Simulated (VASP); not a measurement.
# ZrIr2 (Fd-3m) in VASP: single point with r2SCAN

Aim: the single point of ZrIr2 with r2SCAN.

All numbers are computed with VASP 6.6.1; they aren't measurements. Logs are shortened: lines on timing, memory, paths and dates and some standing lists are left out, and cuts for length are marked.

## 1. The cell of the first run

Symmetry: Fd-3m, No. 227, cubic system. Conventional cell: a = 7.337 Å, b = 7.337 Å, c = 7.337 Å, α = 90.00°, β = 90.00°, γ = 90.00°. Zr (site symmetry -43m) has 12 Ir at 3.04 Å and 4 Zr at 3.18 Å within 4.0 Å. Within 3.4 Å of Ir (site symmetry -3m) lie 6 Ir at 2.59 Å and 6 Zr at 3.04 Å.

## 2. Single point, r2SCAN

File POSCAR:

```
ZrIr2
1.0
    0.0000000000      3.6686664900      3.6686664900
    3.6686664900      0.0000000000      3.6686664900
    3.6686664900      3.6686664900      0.0000000000
Zr Ir
2 4
Direct
    0.0000000000      0.0000000000      0.0000000000
    0.2500000000      0.2500000000      0.2500000000
    0.6250000000      0.6250000000      0.6250000000
    0.1250000000      0.6250000000      0.6250000000
    0.6250000000      0.6250000000      0.1250000000
    0.6250000000      0.1250000000      0.6250000000
```

File INCAR.step1:

```
PREC     = Accurate       # precision mode
ENCUT    = 620            # plane-wave cutoff, eV
ISMEAR   = -1             # smearing method
SIGMA    = 0.1            # smearing width, eV
LREAL    = False          # projectors in reciprocal space
LASPH    = True           # aspherical terms in the spheres
NELM     = 120            # most SCF steps
NBANDS   = 55             # bands
GGA      = PE             # functional
ALGO     = Normal         # electronic algorithm
EDIFF    = 1E-5           # SCF threshold, eV
LWAVE    = True           # write WAVECAR
LCHARG   = False          # write CHGCAR
GGA_COMPAT= False
```

File INCAR.step2:

```
PREC     = Accurate       # precision mode
ENCUT    = 620            # plane-wave cutoff, eV
EDIFF    = 1E-6           # SCF threshold, eV
ISMEAR   = -1             # smearing method
SIGMA    = 0.1            # smearing width, eV
LREAL    = False          # projectors in reciprocal space
LASPH    = True           # aspherical terms in the spheres
NELM     = 120            # most SCF steps
ALGO     = Normal         # electronic algorithm
ISIF     = 2              # what is computed and relaxed
LWAVE    = False          # write WAVECAR
LCHARG   = False          # write CHGCAR
METAGGA  = R2SCAN         # meta-GGA
LMIXTAU  = True         
NBANDS   = 55             # bands
ISTART   = 1            
GGA_COMPAT= False
```

File KPOINTS:

```
regular mesh
0
Gamma
  8 8 8
```

Potentials or basis: VASP PAW PBE potentials, release 64 (Zr_sv, Ir_sv_GW).

The run is started by

```bash
$ cat potpaw_PBE.64/Zr_sv/POTCAR potpaw_PBE.64/Ir_sv_GW/POTCAR > POTCAR
$ cp INCAR.step1 INCAR
$ mpirun -np 1 vasp_std > vasp.out
$ cp INCAR.step2 INCAR
$ mpirun -np 1 vasp_std > vasp.out
```

OUTCAR:

```text
PREC = Accurate
   ENCUT = 620
   EDIFF = 1E-6
   ISMEAR = -1
   LREAL = False
   LASPH = True
   NELM = 120
   ISIF = 2
   METAGGA = R2SCAN
   ISTART = 1

 ion  position               nearest neighbor table
   1  0.000  0.000  0.000-   3 3.04   5 3.04   6 3.04   3 3.04   4 3.04   5 3.04   3 3.04   4 3.04
                             6 3.04   4 3.04   5 3.04   6 3.04   2 3.18   2 3.18   2 3.18   2 3.18
   2  0.250  0.250  0.250-   4 3.04   5 3.04   6 3.04   3 3.04   4 3.04   6 3.04   3 3.04   4 3.04
                             5 3.04   3 3.04   5 3.04   6 3.04   1 3.18   1 3.18   1 3.18   1 3.18
   3  0.625  0.625  0.625-   4 2.59   5 2.59   6 2.59   5 2.59   6 2.59   4 2.59   1 3.04   2 3.04
                             1 3.04   2 3.04   1 3.04   2 3.04
   4  0.125  0.625  0.625-   3 2.59   5 2.59   6 2.59   3 2.59   5 2.59   6 2.59   2 3.04   1 3.04
                             1 3.04   2 3.04   2 3.04   1 3.04
   5  0.625  0.625  0.125-   3 2.59   3 2.59   4 2.59   6 2.59   6 2.59   4 2.59   1 3.04   2 3.04
                             1 3.04   2 3.04   1 3.04   2 3.04
   6  0.625  0.125  0.625-   3 2.59   5 2.59   3 2.59   4 2.59   5 2.59   4 2.59   2 3.04   1 3.04
                             2 3.04   2 3.04   1 3.04   1 3.04

  LATTYP: Found a face centered cubic cell.
 ALAT       =     7.3373329800

  Lattice vectors:

 A1 = (   0.0000000000,   3.6686664900,   3.6686664900)
 A2 = (   3.6686664900,   0.0000000000,   3.6686664900)
 A3 = (   3.6686664900,   3.6686664900,   0.0000000000)

Analysis of symmetry for initial positions (statically):
=====================================================================
 Subroutine PRICEL returns:
 Original cell was already a primitive cell.

 Routine SETGRP: Setting up the symmetry group for a
 face centered cubic supercell.

 Subroutine GETGRP returns: Found 48 space group operations
 (whereof 24 operations were pure point group operations)
 out of a pool of 48 trial point group operations.

The static configuration has the point symmetry T_d .
 The point group associated with its full space group is O_h .

Analysis of symmetry for dynamics (positions and initial velocities):
=====================================================================
 Subroutine PRICEL returns:
 Original cell was already a primitive cell.

 Routine SETGRP: Setting up the symmetry group for a
 face centered cubic supercell.

 Subroutine GETGRP returns: Found 48 space group operations
 (whereof 24 operations were pure point group operations)
 out of a pool of 48 trial point group operations.

The dynamic configuration has the point symmetry T_d .
 The point group associated with its full space group is O_h .

 Subroutine INISYM returns: Found 48 space group operations
 (whereof 24 operations are pure point group operations),
 and found     1 'primitive' translations

----------------------------------------------------------------------------------------

                                     Primitive cell

  volume of cell :      98.7540

  direct lattice vectors                    reciprocal lattice vectors
     0.000000000  3.668666490  3.668666490    -0.136289303  0.136289303  0.136289303
     3.668666490  0.000000000  3.668666490     0.136289303 -0.136289303  0.136289303
     3.668666490  3.668666490  0.000000000     0.136289303  0.136289303 -0.136289303

  length of vectors
     5.188277906  5.188277906  5.188277906     0.236059998  0.236059998  0.236059998

  position of ions in fractional coordinates (direct lattice)
     0.000000000  0.000000000  0.000000000
     0.250000000  0.250000000  0.250000000
     0.625000000  0.625000000  0.625000000
     0.125000000  0.625000000  0.625000000
     0.625000000  0.625000000  0.125000000
     0.625000000  0.125000000  0.625000000

  ion indices of the primitive-cell ions
   primitive index   ion index
                 1           1
                 2           2
                 3           3
                 4           4
                 5           5
                 6           6

----------------------------------------------------------------------------------------

 KPOINTS: regular mesh

Automatic generation of k-mesh.
 Grid dimensions read from file:
 generate k-points for:    8    8    8

 Generating k-lattice:

  Cartesian coordinates                     Fractional coordinates (reciprocal lattice)
    -0.017036163  0.017036163  0.017036163     0.125000000  0.000000000  0.000000000
     0.017036163 -0.017036163  0.017036163     0.000000000  0.125000000  0.000000000
     0.017036163  0.017036163 -0.017036163     0.000000000  0.000000000  0.125000000

  Length of vectors
     0.029507500  0.029507500  0.029507500

  Shift w.r.t. Gamma in fractional coordinates (k-lattice)
     0.000000000  0.000000000  0.000000000

 Subroutine IBZKPT returns following result:
 ===========================================

 Found     29 irreducible k-points:

 Following reciprocal coordinates:
            Coordinates               Weight
  0.000000  0.000000  0.000000      1.000000
  0.125000  0.000000  0.000000      8.000000
  0.250000  0.000000  0.000000      8.000000
  0.375000  0.000000  0.000000      8.000000
  0.500000  0.000000  0.000000      4.000000
  0.125000  0.125000  0.000000      6.000000
[... 16 lines left out ...]
  0.500000  0.250000  0.125000     48.000000
 -0.375000  0.250000  0.125000     24.000000
 [... further k-points ...]
   k-points           NKPTS =     29   k-points in BZ     NKDIM =     29   number of bands    NBANDS=     55
   number of dos      NEDOS =    301   number of ions     NIONS =      6
   total plane-waves  NPLWV =  74088
   dimension x,y,z NGX =    42 NGY =   42 NGZ =   42
   dimension x,y,z NGXF=    84 NGYF=   84 NGZF=   84
   ions per type =               2   4
   NGX,Y,Z   is equivalent  to a cutoff of  13.46, 13.46, 13.46 a.u.
   NGXF,Y,Z  is equivalent  to a cutoff of  26.92, 26.92, 26.92 a.u.
 SYSTEM =  unknown system
   PREC   = accura    normal or accurate (medium, high low for compatibility)
   ISTART =      1    job   : 0-new  1-cont  2-samecut
   ICHARG =      0    charge: 1-file 2-atom 10-const
   ISPIN  =      1    spin polarized calculation?
   LNONCOLLINEAR =      F non collinear calculations
   LSORBIT =      F    spin-orbit coupling
   LASPH  =      T    aspherical Exc in radial PAW
   ENCUT  =  620.0 eV  45.57 Ry    6.75 a.u.  10.53 10.53 10.53*2*pi/ulx,y,z
   NELM   =    120;   NELMIN=  2; NELMDL=  0     # of ELM steps
   EDIFF  = 0.1E-05   stopping-criterion for ELM
   LREAL  =      F    real-space projection
   EDIFFG = 0.1E-04   stopping-criterion for IOM
   NSW    =      0    number of steps for IOM
   IBRION =     -1    ionic relax: 0-MD 1-quasi-New 2-CG
   NFREE  =      0    steps in history (QN), initial steepest desc. (CG)
   ISIF   =      2    stress and relaxation
   ISYM   =      2    0-nonsym 1-usesym 2-fastsym
   POTIM  = 0.5000    time-step for ionic-motion
   TEBEG  =    0.0;   TEEND  =   0.0 temperature during run
   PSTRESS=    0.0 pullay stress
   NELECT =      92.0000    total number of electrons
   NUPDOWN=      -1.0000    fix difference up-down
   EMIN   =  10.00;   EMAX   =-10.00  energy-range for DOS
   EFERMI =   0.00;   METHOD = LEGACY
   ISMEAR =    -1;   SIGMA  =   0.10  broadening in eV -4-tet -1-fermi 0-gaus
   EFERMI_NEDOS =   21; number of points for ismear=-14 and -15
   IALGO  =     38    algorithm
   IMIX   =      4    mixing-type and parameters
     AMIX     =   0.40;   BMIX     =  1.00
     AMIX_MAG =   1.60;   BMIX_MAG =  1.00
  volume/ion in A,a.u.               =      16.46       111.07
  Fermi-wavevector in a.u.,A,eV,Ry     =   1.598892  3.021468 34.782703  2.556457
  Thomas-Fermi vector in A             =   2.696271
   LORBIT       =      0    0 simple, 1 ext, 2 COOP (PROOUT), +10 PAW based schemes
   METAGGA = R2SCAN    functional components
   LHFCALC =     F    Hartree Fock is set to
   AEXX    =    0.0000 exact exchange contribution
   IVDW    =     0    specifies the selected vdW correction
   LEPSILON=     F    determine dielectric tensor
   LRPA    =     F    only Hartree local field effects (RPA)
 non-spin polarized calculation
  energy-cutoff  :      620.00
  volume of cell :       98.75
 maximum number of plane-waves:      3479
   NGX = 21   NGY = 21   NGZ = 21

 number of electron      92.0000000 magnetization

 Free energy of the ion-electron system (eV)
  ---------------------------------------------------
  ext. energy  EPLUGINS =         0.00000000
  ---------------------------------------------------
  free energy    TOTEN  =      -261.67914836 eV

  energy without entropy =     -261.50382193  energy(sigma->0) =     -261.59148514

 E-fermi :  11.6484     XC(G=0): -14.4199

 val. band max:       11.5979936563   @ k =   0.3750   0.2500   0.1250
 cond. band min:      11.6512297189   @ k =  -0.3750   0.3750   0.1250
 fundamental gap:      0.0532360626
 Fermi energy:        11.6483885817

 k-point     1 :       0.0000    0.0000    0.0000
  band No.  band energies     occupation
      1     -82.9737      2.00000
      2     -82.8824      2.00000
      3     -82.8824      2.00000
      4     -82.8824      2.00000
      5     -40.0489      2.00000
      6     -39.4781      2.00000
[... 47 lines left out ...]
     54      14.1132      0.00000
     55      15.7985      0.00000

 k-point     2 :       0.1250    0.0000    0.0000
  band No.  band energies     occupation
      1     -82.9712      2.00000
      2     -82.8849      2.00000
      3     -82.8824      2.00000
      4     -82.8824      2.00000
      5     -40.0225      2.00000
      6     -39.4967      2.00000
[... 47 lines left out ...]
     54      14.1131      0.00000
     55      15.6681      0.00000

 k-point     3 :       0.2500    0.0000    0.0000
  band No.  band energies     occupation
      1     -82.9644      2.00000
      2     -82.8919      2.00000
      3     -82.8823      2.00000
      4     -82.8823      2.00000
      5     -39.9538      2.00000
      6     -39.5131      2.00000
[... 1152 lines left out ...]
 k-point    23 :       0.5000    0.2500    0.1250
  band No.  band energies     occupation
      1     -82.9494      2.00000
      2     -82.9071      2.00000
      3     -82.8822      2.00000
      4     -82.8822      2.00000
      5     -39.8098      2.00000
      6     -39.5178      2.00000
[... 47 lines left out ...]
     54      14.7631      0.00000
     55      15.1525      0.00000

 k-point    24 :      -0.3750    0.2500    0.1250
  band No.  band energies     occupation
      1     -82.9444      2.00000
      2     -82.9121      2.00000
      3     -82.8822      2.00000
      4     -82.8822      2.00000
      5     -39.7697      2.00000
      6     -39.4952      2.00000
[... 47 lines left out ...]
     54      14.4239      0.00000
     55      15.1469      0.00000

 [... further k-points ...]
[... 5 lines left out ...]
  --------------------------------------------------------------------------------------
  -------------------------------------------------------------------------------------
  Total        3.1042197      3.1042197      3.1042197      0.0000000      0.0000000      0.0000000
  in kB       50.3626221     50.3626221     50.3626221      0.0000000      0.0000000      0.0000000
  external PRESSURE =      50.3626221 kB  Pullay stress =       0.0000000 kB

 VOLUME and BASIS-vectors are now :
 -----------------------------------------------------------------------------
  energy-cutoff  :      620.00
  volume of cell :       98.75
      direct lattice vectors                 reciprocal lattice vectors
     0.000000000  3.668666490  3.668666490    -0.136289303  0.136289303  0.136289303
     3.668666490  0.000000000  3.668666490     0.136289303 -0.136289303  0.136289303
     3.668666490  3.668666490  0.000000000     0.136289303  0.136289303 -0.136289303

 POSITION                                       TOTAL-FORCE (eV/Angst)
 -----------------------------------------------------------------------------------
      0.00000      0.00000      0.00000         0.000000      0.000000      0.000000
      1.83433      1.83433      1.83433        -0.000000      0.000000     -0.000000
      4.58583      4.58583      4.58583        -0.000000     -0.000000      0.000000
      4.58583      2.75150      2.75150        -0.000000     -0.000000      0.000000
      2.75150      2.75150      4.58583        -0.000000     -0.000000      0.000000
      2.75150      4.58583      2.75150        -0.000000     -0.000000      0.000000
 -----------------------------------------------------------------------------------
    total drift:                                0.000000      0.000000      0.000000

  FREE ENERGIE OF THE ION-ELECTRON SYSTEM (eV)
  ---------------------------------------------------
  free  energy   TOTEN  =      -261.6791483628 eV

  energy  without entropy=     -261.5038219259  energy(sigma->0) =     -261.59148514
```

Run time: 15 min. Hardware: 1 thread of Intel Xeon Platinum 8259CL at 2.50GHz (Skylake/Cascade Lake), shared host; peak memory 0.39 GiB.

Results:

| Item | Value |
| --- | --- |
| Free energy | -261.6791 eV |
| Pressure | 5.0 GPa |
| Band gap on the k mesh | zero (bands 46 and 47 overlap by 1.30 eV) |

Levels at points of the mesh, in eV from the Fermi level:
```
           k point  band 42  band 43  band 44  band 45  band 46  band 47  band 48  band 49  band 50  band 51
(0.00, 0.00, 0.00)    -1.02    -1.02    -1.02    -0.99    -0.99    -0.99     1.10     1.76     1.76     1.76
(0.50, 0.00, 0.00)    -1.24    -1.19    -0.60    -0.60     0.01     0.01     0.50     0.50     0.61     1.92
(0.50, 0.50, 0.00)    -3.28    -1.02    -1.02    -0.93    -0.93    -0.17    -0.17     1.50     1.50     2.55
```

Caveat: the cell stands under pressure; the PAW data sets were made with another functional, which shifts forces and pressure a little; spin-orbit coupling is left out, which moves the levels of the heavy elements.

The gap in the log of VASP goes by the Fermi energy; the results here count the filled bands.